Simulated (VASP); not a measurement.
# NbRh (P4/mmm) in VASP: a series of runs, part 2 of 2

VASP 6.6.1. Earlier steps stand in the parts before.

### 3 Relaxation of cell and atoms, PBEsol

This run uses another cell than the first one, of 15.38 Å³/atom, 1.004 times its volume.

Contents of INCAR:

```
  ALGO = Normal
  EDIFF = 1E-6
  EDIFFG = -0.005
  ENCUT = 600
  GGA = PS
  IBRION = 2
  ISIF = 3
  ISMEAR = 0
  LASPH = T
  LCHARG = F
  LREAL = F
  LWAVE = F
  NELM = 100
  NSW = 100
  PREC = Accurate
  SIGMA = 0.1
```

Contents of KPOINTS:

```
k-points
0
Gamma
  14 14 12
```

Contents of POSCAR:

```
NbRh
1.0
    2.8420000000      0.0000000000      0.0000000000
    0.0000000000      2.8420000000      0.0000000000
    0.0000000000      0.0000000000      3.8090000000
Nb Rh
1 1
Direct
    0.0000000000      0.0000000000      0.0000000000
    0.5000000000      0.5000000000      0.5000000000
```

Potentials or basis: VASP PAW PBE potentials, release 64 (Nb_sv, Rh_pv).

On the command line:

```sh
cat potpaw_PBE.64/Nb_sv/POTCAR potpaw_PBE.64/Rh_pv/POTCAR > POTCAR
mpirun -np 1 vasp_std > vasp.out
```

OUTCAR:

```text
EDIFF = 1E-6
   EDIFFG = -0.005
   ENCUT = 600
   GGA = PS
   IBRION = 2
   ISIF = 3
   ISMEAR = 0
   LASPH = T
   LREAL = F
   NELM = 100
   NSW = 100
   PREC = Accurate

 ion  position               nearest neighbor table
   1  0.000  0.000  0.000-   2 2.77   2 2.77   2 2.77   2 2.77   2 2.77   2 2.77   2 2.77   2 2.77

   2  0.500  0.500  0.500-   1 2.77   1 2.77   1 2.77   1 2.77   1 2.77   1 2.77   1 2.77   1 2.77

  LATTYP: Found a simple tetragonal cell.
 ALAT       =     2.8420000000
 C/A-ratio  =     1.3402533427

  Lattice vectors:

 A1 = (   2.8420000000,   0.0000000000,   0.0000000000)
 A2 = (   0.0000000000,   2.8420000000,   0.0000000000)
 A3 = (   0.0000000000,   0.0000000000,   3.8090000000)

Analysis of symmetry for initial positions (statically):
=====================================================================
 Subroutine PRICEL returns:
 Original cell was already a primitive cell.

 Routine SETGRP: Setting up the symmetry group for a
 simple tetragonal supercell.

 Subroutine GETGRP returns: Found 16 space group operations
 (whereof 16 operations were pure point group operations)
 out of a pool of 16 trial point group operations.

The static configuration has the point symmetry D_4h.

Analysis of symmetry for dynamics (positions and initial velocities):
=====================================================================
 Subroutine PRICEL returns:
 Original cell was already a primitive cell.

 Routine SETGRP: Setting up the symmetry group for a
 simple tetragonal supercell.

 Subroutine GETGRP returns: Found 16 space group operations
 (whereof 16 operations were pure point group operations)
 out of a pool of 16 trial point group operations.

The dynamic configuration has the point symmetry D_4h.

 Subroutine INISYM returns: Found 16 space group operations
 (whereof 16 operations are pure point group operations),
 and found     1 'primitive' translations

----------------------------------------------------------------------------------------

                                     Primitive cell

  volume of cell :      30.7652

  direct lattice vectors                    reciprocal lattice vectors
     2.842000000  0.000000000  0.000000000     0.351864884  0.000000000  0.000000000
     0.000000000  2.842000000  0.000000000     0.000000000  0.351864884  0.000000000
     0.000000000  0.000000000  3.809000000     0.000000000  0.000000000  0.262536099

  length of vectors
     2.842000000  2.842000000  3.809000000     0.351864884  0.351864884  0.262536099

  position of ions in fractional coordinates (direct lattice)
     0.000000000  0.000000000  0.000000000
     0.500000000  0.500000000  0.500000000

  ion indices of the primitive-cell ions
   primitive index   ion index
                 1           1
                 2           2

----------------------------------------------------------------------------------------

 KPOINTS: k-points

Automatic generation of k-mesh.
 Grid dimensions read from file:
 generate k-points for:   14   14   12
[... 45 lines left out ...]
 [... further k-points ...]
   k-points           NKPTS =    252   k-points in BZ     NKDIM =    252   number of bands    NBANDS=     18
   number of dos      NEDOS =    301   number of ions     NIONS =      2
   total plane-waves  NPLWV =  17280
   dimension x,y,z NGX =    24 NGY =   24 NGZ =   30
   dimension x,y,z NGXF=    48 NGYF=   48 NGZF=   60
   ions per type =               1   1
   NGX,Y,Z   is equivalent  to a cutoff of  14.04, 14.04, 13.09 a.u.
   NGXF,Y,Z  is equivalent  to a cutoff of  28.08, 28.08, 26.19 a.u.
 SYSTEM =  unknown system
   PREC   = accura    normal or accurate (medium, high low for compatibility)
   ISTART =      0    job   : 0-new  1-cont  2-samecut
   ICHARG =      2    charge: 1-file 2-atom 10-const
   ISPIN  =      1    spin polarized calculation?
   LNONCOLLINEAR =      F non collinear calculations
   LSORBIT =      F    spin-orbit coupling
   LASPH  =      T    aspherical Exc in radial PAW
   ENCUT  =  600.0 eV  44.10 Ry    6.64 a.u.   5.68  5.68  7.61*2*pi/ulx,y,z
   NELM   =    100;   NELMIN=  2; NELMDL= -5     # of ELM steps
   EDIFF  = 0.1E-05   stopping-criterion for ELM
   LREAL  =      F    real-space projection
   EDIFFG = -.5E-02   stopping-criterion for IOM
   NSW    =    100    number of steps for IOM
   IBRION =      2    ionic relax: 0-MD 1-quasi-New 2-CG
   NFREE  =      1    steps in history (QN), initial steepest desc. (CG)
   ISIF   =      3    stress and relaxation
   ISYM   =      2    0-nonsym 1-usesym 2-fastsym
   POTIM  = 0.5000    time-step for ionic-motion
   TEBEG  =    0.0;   TEEND  =   0.0 temperature during run
   PSTRESS=    0.0 pullay stress
   NELECT =      28.0000    total number of electrons
   NUPDOWN=      -1.0000    fix difference up-down
   EMIN   =  10.00;   EMAX   =-10.00  energy-range for DOS
   EFERMI =   0.00;   METHOD = LEGACY
   ISMEAR =     0;   SIGMA  =   0.10  broadening in eV -4-tet -1-fermi 0-gaus
   EFERMI_NEDOS =   21; number of points for ismear=-14 and -15
   IALGO  =     38    algorithm
   IMIX   =      4    mixing-type and parameters
     AMIX     =   0.40;   BMIX     =  1.00
     AMIX_MAG =   1.60;   BMIX_MAG =  1.00
  volume/ion in A,a.u.               =      15.38       103.81
  Fermi-wavevector in a.u.,A,eV,Ry     =   1.586504  2.998058 34.245789  2.516995
  Thomas-Fermi vector in A             =   2.685805
   LORBIT       =      0    0 simple, 1 ext, 2 COOP (PROOUT), +10 PAW based schemes
   GGA     = PS    functional components
   LHFCALC =     F    Hartree Fock is set to
   AEXX    =    0.0000 exact exchange contribution
   IVDW    =     0    specifies the selected vdW correction
   LEPSILON=     F    determine dielectric tensor
   LRPA    =     F    only Hartree local field effects (RPA)
 conjugate gradient relaxation of ions
 non-spin polarized calculation
 Gauss-broadening in eV      SIGMA  =   0.10
  energy-cutoff  :      600.00
  volume of cell :       30.77
 maximum number of plane-waves:      1043
 NGX is ok and might be reduce to    24
   NGX = 11   NGY = 11   NGZ = 15

--------------------------------------- Ionic step        1  -------------------------------------------

 number of electron      27.9999996 magnetization

 Free energy of the ion-electron system (eV)
  ---------------------------------------------------
  ext. energy  EPLUGINS =         0.00000000
  ---------------------------------------------------
  free energy    TOTEN  =       -19.94638211 eV

  energy without entropy =      -19.93719153  energy(sigma->0) =      -19.94178682

------------------------ aborting loop because EDIFF is reached ----------------------------------------

  FORCE on cell =-STRESS in cart. coord.  units (eV):
  Direction    XX          YY          ZZ          XY          YZ          ZX
  --------------------------------------------------------------------------------------
  -------------------------------------------------------------------------------------
  Total       -0.3065479     -0.3065479      0.0362266      0.0000000      0.0000000     -0.0000000
  in kB      -15.9642954    -15.9642954      1.8865952      0.0000000      0.0000000     -0.0000000
  external PRESSURE =     -10.0139985 kB  Pullay stress =       0.0000000 kB
[... 131 lines left out ...]
--------------------------------------- Ionic step        5  -------------------------------------------

 number of electron      27.9999997 magnetization

 Free energy of the ion-electron system (eV)
  ---------------------------------------------------
  ext. energy  EPLUGINS =         0.00000000
  ---------------------------------------------------
  free energy    TOTEN  =       -19.94814669 eV

  energy without entropy =      -19.93893429  energy(sigma->0) =      -19.94354049

 E-fermi :  12.0441     XC(G=0): -13.5339

 val. band max:       12.0375701880   @ k =   0.4286   0.1429   0.2500
 cond. band min:      12.0479025428   @ k =   0.4286   0.2857   0.0833
 fundamental gap:      0.0103323548
 Fermi energy:        12.0440860613

 k-point     1 :       0.0000    0.0000    0.0000
  band No.  band energies     occupation
      1     -42.7246      2.00000
      2     -34.3879      2.00000
      3     -34.1562      2.00000
      4     -34.1562      2.00000
      5     -18.8217      2.00000
      6     -18.2545      2.00000
[... 481 lines left out ...]
      5     -19.0649      2.00000
      6     -18.7072      2.00000
[... 10 lines left out ...]
     17      14.8163      0.00000
     18      15.5871      0.00000

 [... further k-points ...]

------------------------ aborting loop because EDIFF is reached ----------------------------------------

  FORCE on cell =-STRESS in cart. coord.  units (eV):
  Direction    XX          YY          ZZ          XY          YZ          ZX
  --------------------------------------------------------------------------------------
  -------------------------------------------------------------------------------------
  Total        0.0001727      0.0001727      0.0015298      0.0000000     -0.0000000      0.0000000
  in kB        0.0090391      0.0090391      0.0800526      0.0000000     -0.0000000      0.0000000
  external PRESSURE =       0.0327103 kB  Pullay stress =       0.0000000 kB
[... 17 lines left out ...]
  FREE ENERGIE OF THE ION-ELECTRON SYSTEM (eV)
  ---------------------------------------------------
  free  energy   TOTEN  =       -19.9481466925 eV

  energy  without entropy=      -19.9389342862  energy(sigma->0) =      -19.94354049

 reached required accuracy - stopping structural energy minimisation
```

CONTCAR:

```text
NbRh
   1.00000000000000
     2.8268424557246066   -0.0000000000000000   -0.0000000000000000
     0.0000000000000000    2.8268424557246066    0.0000000000000000
     0.0000000000000000    0.0000000000000000    3.8315086856995628
  Nb              Rh
     1     1
Direct
     0.0000000000000000    0.0000000000000000    0.0000000000000000
     0.5000000000000000    0.5000000000000000    0.5000000000000000

  0.00000000E+00  0.00000000E+00  0.00000000E+00
  0.00000000E+00  0.00000000E+00  0.00000000E+00
```

It took 2.8 min on 1 thread of Intel Xeon 6975P-C (Granite Rapids), shared host; peak memory 0.31 GiB.

What came out:

```
Free energy                            : -19.9481 eV
Relaxed volume                         : 15.31 Å³/atom
Relaxed cell                           : a = 2.827 Å, b = 2.827 Å, c = 3.832 Å, α = 90.00°, β = 90.00°, γ = 90.00°
Space group after relaxing (to 0.05 Å) : P4/mmm (No. 123)
Energy gained by relaxing              : 0.9 meV/atom
Ionic steps                            : 5
Pressure after relaxing                : 0.0 GPa
Band gap on the k mesh                 : none (metal or under the smearing width)
```

Step by step:
```csv
step,energy change (eV),largest force (eV/Å),pressure (GPa),volume (Å³)
1,0.0000,0.0000,-1.00,30.77
2,0.0004,0.0000,2.32,30.34
3,-0.0011,0.0000,0.51,30.57
4,-0.0018,0.0000,-0.02,30.62
5,-0.0018,0.0000,0.00,30.62
```

Final structure:
```
CELL_PARAMETERS angstrom
2.82684 0.00000 0.00000
0.00000 2.82684 0.00000
0.00000 0.00000 3.83151
ATOMIC_POSITIONS crystal
Nb 0.00000 0.00000 0.00000
Rh 0.50000 0.50000 0.50000
```

Levels at points of the mesh, in eV from the Fermi level:
| k point | band 11 | band 12 | band 13 | band 14 | band 15 | band 16 | band 17 | band 18 |
| --- | --- | --- | --- | --- | --- | --- | --- | --- |
| (0.00, 0.00, 0.00) | -2.25 | -2.25 | -1.01 | -0.62 | 1.15 | 4.22 | 4.22 | 4.33 |
| (0.50, 0.00, 0.00) | -2.98 | -1.79 | -1.68 | -1.47 | -1.28 | 1.28 | 2.67 | 2.88 |
| (0.50, 0.50, 0.00) | -4.97 | 0.61 | 1.41 | 3.45 | 3.45 | 3.70 | 3.70 | 3.94 |
| (0.00, 0.00, 0.50) | -2.50 | -1.56 | -1.51 | -1.51 | -0.46 | 1.18 | 1.99 | 1.99 |
| (0.50, 0.00, 0.50) | -2.49 | -2.34 | -0.49 | 1.06 | 1.09 | 1.63 | 3.20 | 4.20 |
| (0.50, 0.50, 0.50) | -3.20 | -1.93 | -1.93 | -1.34 | 0.62 | 2.71 | 6.19 | 8.74 |

Caveat: the PAW data sets were made with another functional, which shifts forces and pressure a little.

### 4 Single point, PBEsol

This run uses another cell than the first one, of 15.38 Å³/atom, 1.004 times its volume.

Contents of INCAR:

```
SYSTEM = NbRh
PREC = Accurate
ENCUT = 520
EDIFF = 1E-7
ISMEAR = 0
SIGMA = 0.1
LREAL = .FALSE.
LASPH = .TRUE.
NELM = 100
ALGO = Normal
ISIF = 2
LWAVE = .FALSE.
LCHARG = .FALSE.
GGA = PS
NBANDS = 21
```

Contents of KPOINTS:

```
Automatic mesh
0
G
  6 6 6
  0 0 0
```

POSCAR is that of step 3.

Potentials or basis: VASP PAW PBE potentials, release 64 (Nb_sv, Rh_pv).

On the command line:

```sh
cat potpaw_PBE.64/Nb_sv/POTCAR potpaw_PBE.64/Rh_pv/POTCAR > POTCAR
mpirun -np 1 vasp_std > vasp.out
```

OUTCAR:

```text
SYSTEM = NbRh
   PREC = Accurate
   ENCUT = 520
   EDIFF = 1E-7
   ISMEAR = 0
   LREAL = .FALSE.
   LASPH = .TRUE.
   NELM = 100
   ISIF = 2
   GGA = PS

 ion  position               nearest neighbor table
   1  0.000  0.000  0.000-   2 2.77   2 2.77   2 2.77   2 2.77   2 2.77   2 2.77   2 2.77   2 2.77

   2  0.500  0.500  0.500-   1 2.77   1 2.77   1 2.77   1 2.77   1 2.77   1 2.77   1 2.77   1 2.77

  LATTYP: Found a simple tetragonal cell.
 ALAT       =     2.8420000000
 C/A-ratio  =     1.3402533427

  Lattice vectors:

 A1 = (   2.8420000000,   0.0000000000,   0.0000000000)
 A2 = (   0.0000000000,   2.8420000000,   0.0000000000)
 A3 = (   0.0000000000,   0.0000000000,   3.8090000000)

Analysis of symmetry for initial positions (statically):
=====================================================================
 Subroutine PRICEL returns:
 Original cell was already a primitive cell.

 Routine SETGRP: Setting up the symmetry group for a
 simple tetragonal supercell.

 Subroutine GETGRP returns: Found 16 space group operations
 (whereof 16 operations were pure point group operations)
 out of a pool of 16 trial point group operations.

The static configuration has the point symmetry D_4h.

Analysis of symmetry for dynamics (positions and initial velocities):
[... 155 lines left out ...]
  ext. energy  EPLUGINS =         0.00000000
  ---------------------------------------------------
  free energy    TOTEN  =       -19.94839534 eV

  energy without entropy =      -19.94335065  energy(sigma->0) =      -19.94587299

 E-fermi :  12.1277     XC(G=0): -13.5065

 val. band max:       11.9732871002   @ k =   0.5000   0.1667   0.5000
 cond. band min:      12.1311402938   @ k =   0.3333   0.1667   0.0000
 fundamental gap:      0.1578531936
 Fermi energy:        12.1277381654

 k-point     1 :       0.0000    0.0000    0.0000
  band No.  band energies     occupation
      1     -42.7950      2.00000
      2     -34.4424      2.00000
      3     -34.2631      2.00000
      4     -34.2631      2.00000
      5     -18.9193      2.00000
      6     -18.3324      2.00000
[... 565 lines left out ...]
     20      22.4390      0.00000
     21      23.3410      0.00000

 [... further k-points ...]
[... 5 lines left out ...]
  --------------------------------------------------------------------------------------
  -------------------------------------------------------------------------------------
  Total       -0.4642552     -0.4642552      0.4100456      0.0000000     -0.0000000     -0.0000000
  in kB      -24.1773237    -24.1773237     21.3542141      0.0000000     -0.0000000     -0.0000000
  external PRESSURE =      -9.0001444 kB  Pullay stress =       0.0000000 kB

 VOLUME and BASIS-vectors are now :
 -----------------------------------------------------------------------------
  energy-cutoff  :      520.00
  volume of cell :       30.77
      direct lattice vectors                 reciprocal lattice vectors
     2.842000000  0.000000000  0.000000000     0.351864884  0.000000000  0.000000000
     0.000000000  2.842000000  0.000000000     0.000000000  0.351864884  0.000000000
     0.000000000  0.000000000  3.809000000     0.000000000  0.000000000  0.262536099

 POSITION                                       TOTAL-FORCE (eV/Angst)
 -----------------------------------------------------------------------------------
      0.00000      0.00000      0.00000         0.000000      0.000000      0.000000
      1.42100      1.42100      1.90450         0.000000      0.000000      0.000000
 -----------------------------------------------------------------------------------
    total drift:                                0.000000      0.000000     -0.000000

  FREE ENERGIE OF THE ION-ELECTRON SYSTEM (eV)
  ---------------------------------------------------
  free  energy   TOTEN  =       -19.9483953377 eV

  energy  without entropy=      -19.9433506468  energy(sigma->0) =      -19.94587299
```

OSZICAR:

```text
N       E                     dE             d eps       ncg     rms          rms(c)
DAV:   1     0.320213928925E+03    0.32021E+03   -0.16848E+04  1680   0.147E+03
DAV:   2    -0.894864258321E+01   -0.32916E+03   -0.32113E+03  1799   0.514E+02
DAV:   3    -0.205849846600E+02   -0.11636E+02   -0.11120E+02  2485   0.931E+01
DAV:   4    -0.211261047236E+02   -0.54112E+00   -0.53734E+00  2439   0.156E+01
DAV:   5    -0.211415734382E+02   -0.15469E-01   -0.15465E-01  2465   0.237E+00    0.118E+01
DAV:   6    -0.200926493508E+02    0.10489E+01   -0.25131E+00  2130   0.150E+01    0.340E+00
DAV:   7    -0.200318943643E+02    0.60755E-01   -0.11822E+00  2674   0.778E+00    0.283E+00
DAV:   8    -0.199472715731E+02    0.84623E-01   -0.40469E-01  1934   0.445E+00    0.104E+00
DAV:   9    -0.199484605721E+02   -0.11890E-02   -0.19701E-02  1991   0.144E+00    0.898E-02
DAV:  10    -0.199483681326E+02    0.92439E-04   -0.11438E-03  2263   0.290E-01    0.461E-02
DAV:  11    -0.199483981442E+02   -0.30012E-04   -0.67505E-05  2551   0.784E-02    0.132E-02
DAV:  12    -0.199483958955E+02    0.22487E-05   -0.62160E-06  2432   0.229E-02    0.608E-03
DAV:  13    -0.199483953809E+02    0.51458E-06   -0.55680E-07  2204   0.793E-03    0.623E-04
DAV:  14    -0.199483953377E+02    0.43215E-07   -0.17045E-08  1290   0.142E-03
   1 F= -.19948395E+02 E0= -.19945873E+02  d E =-.504469E-02
```

It took 17 s on 1 thread of Intel Xeon Platinum 8259CL at 2.50GHz (Skylake/Cascade Lake), shared host; peak memory 0.16 GiB.

What came out:

```
Free energy            : -19.9484 eV
Pressure               : -0.9 GPa
Band gap on the k mesh : none (metal or under the smearing width)
```

Levels at points of the mesh, in eV from the Fermi level:
```csv
k point,band 10,band 11,band 12,band 13,band 14,band 15,band 16,band 17,band 18,band 19
"(0.00, 0.00, 0.00)",-5.19,-2.43,-2.43,-1.07,-0.87,1.05,4.02,4.02,4.29,4.30
"(0.50, 0.00, 0.00)",-3.24,-3.16,-2.00,-1.76,-1.62,-1.47,1.12,2.41,2.67,7.08
"(0.50, 0.50, 0.00)",-5.08,-5.08,0.36,1.25,3.19,3.19,3.56,3.56,3.70,5.93
"(0.00, 0.00, 0.50)",-4.29,-2.58,-1.69,-1.69,-1.64,-0.70,1.12,1.77,1.77,3.92
"(0.50, 0.00, 0.50)",-2.72,-2.56,-2.55,-0.56,0.85,0.87,1.48,3.08,4.01,4.13
"(0.50, 0.50, 0.50)",-3.34,-3.34,-2.10,-2.10,-1.46,0.37,2.56,5.94,8.45,10.22
```

Caveat: the k mesh is coarse (spacing up to 0.37 Å⁻¹), so the values aren't converged; the PAW data sets were made with another functional, which shifts forces and pressure a little.

### 5 The runs side by side

```tsv
task	cell	k mesh	cutoff (eV)	mesh quality	gap on the mesh (eV)	pressure (GPa)
single point	P4/mmm, 15.33 Å³/atom	14 × 14 × 12	520	not flagged	none	-0.2
relaxation of cell and atoms	relaxed	14 × 14 × 12	600	not flagged	none	0.0
single point	P4/mmm, 15.38 Å³/atom	6 × 6 × 6	520	coarse	none	-0.9
```

Alike in all rows: level PBEsol; potentials or basis VASP PAW PBE potentials, release 64 (Nb_sv, Rh_pv); no spin polarisation; smearing gaussian 0.1 eV.

Caveats: some runs use coarse meshes; the PAW data sets were made with another functional, which shifts forces and pressure a little.

Absolute energies hang on the potentials; compare differences alone.
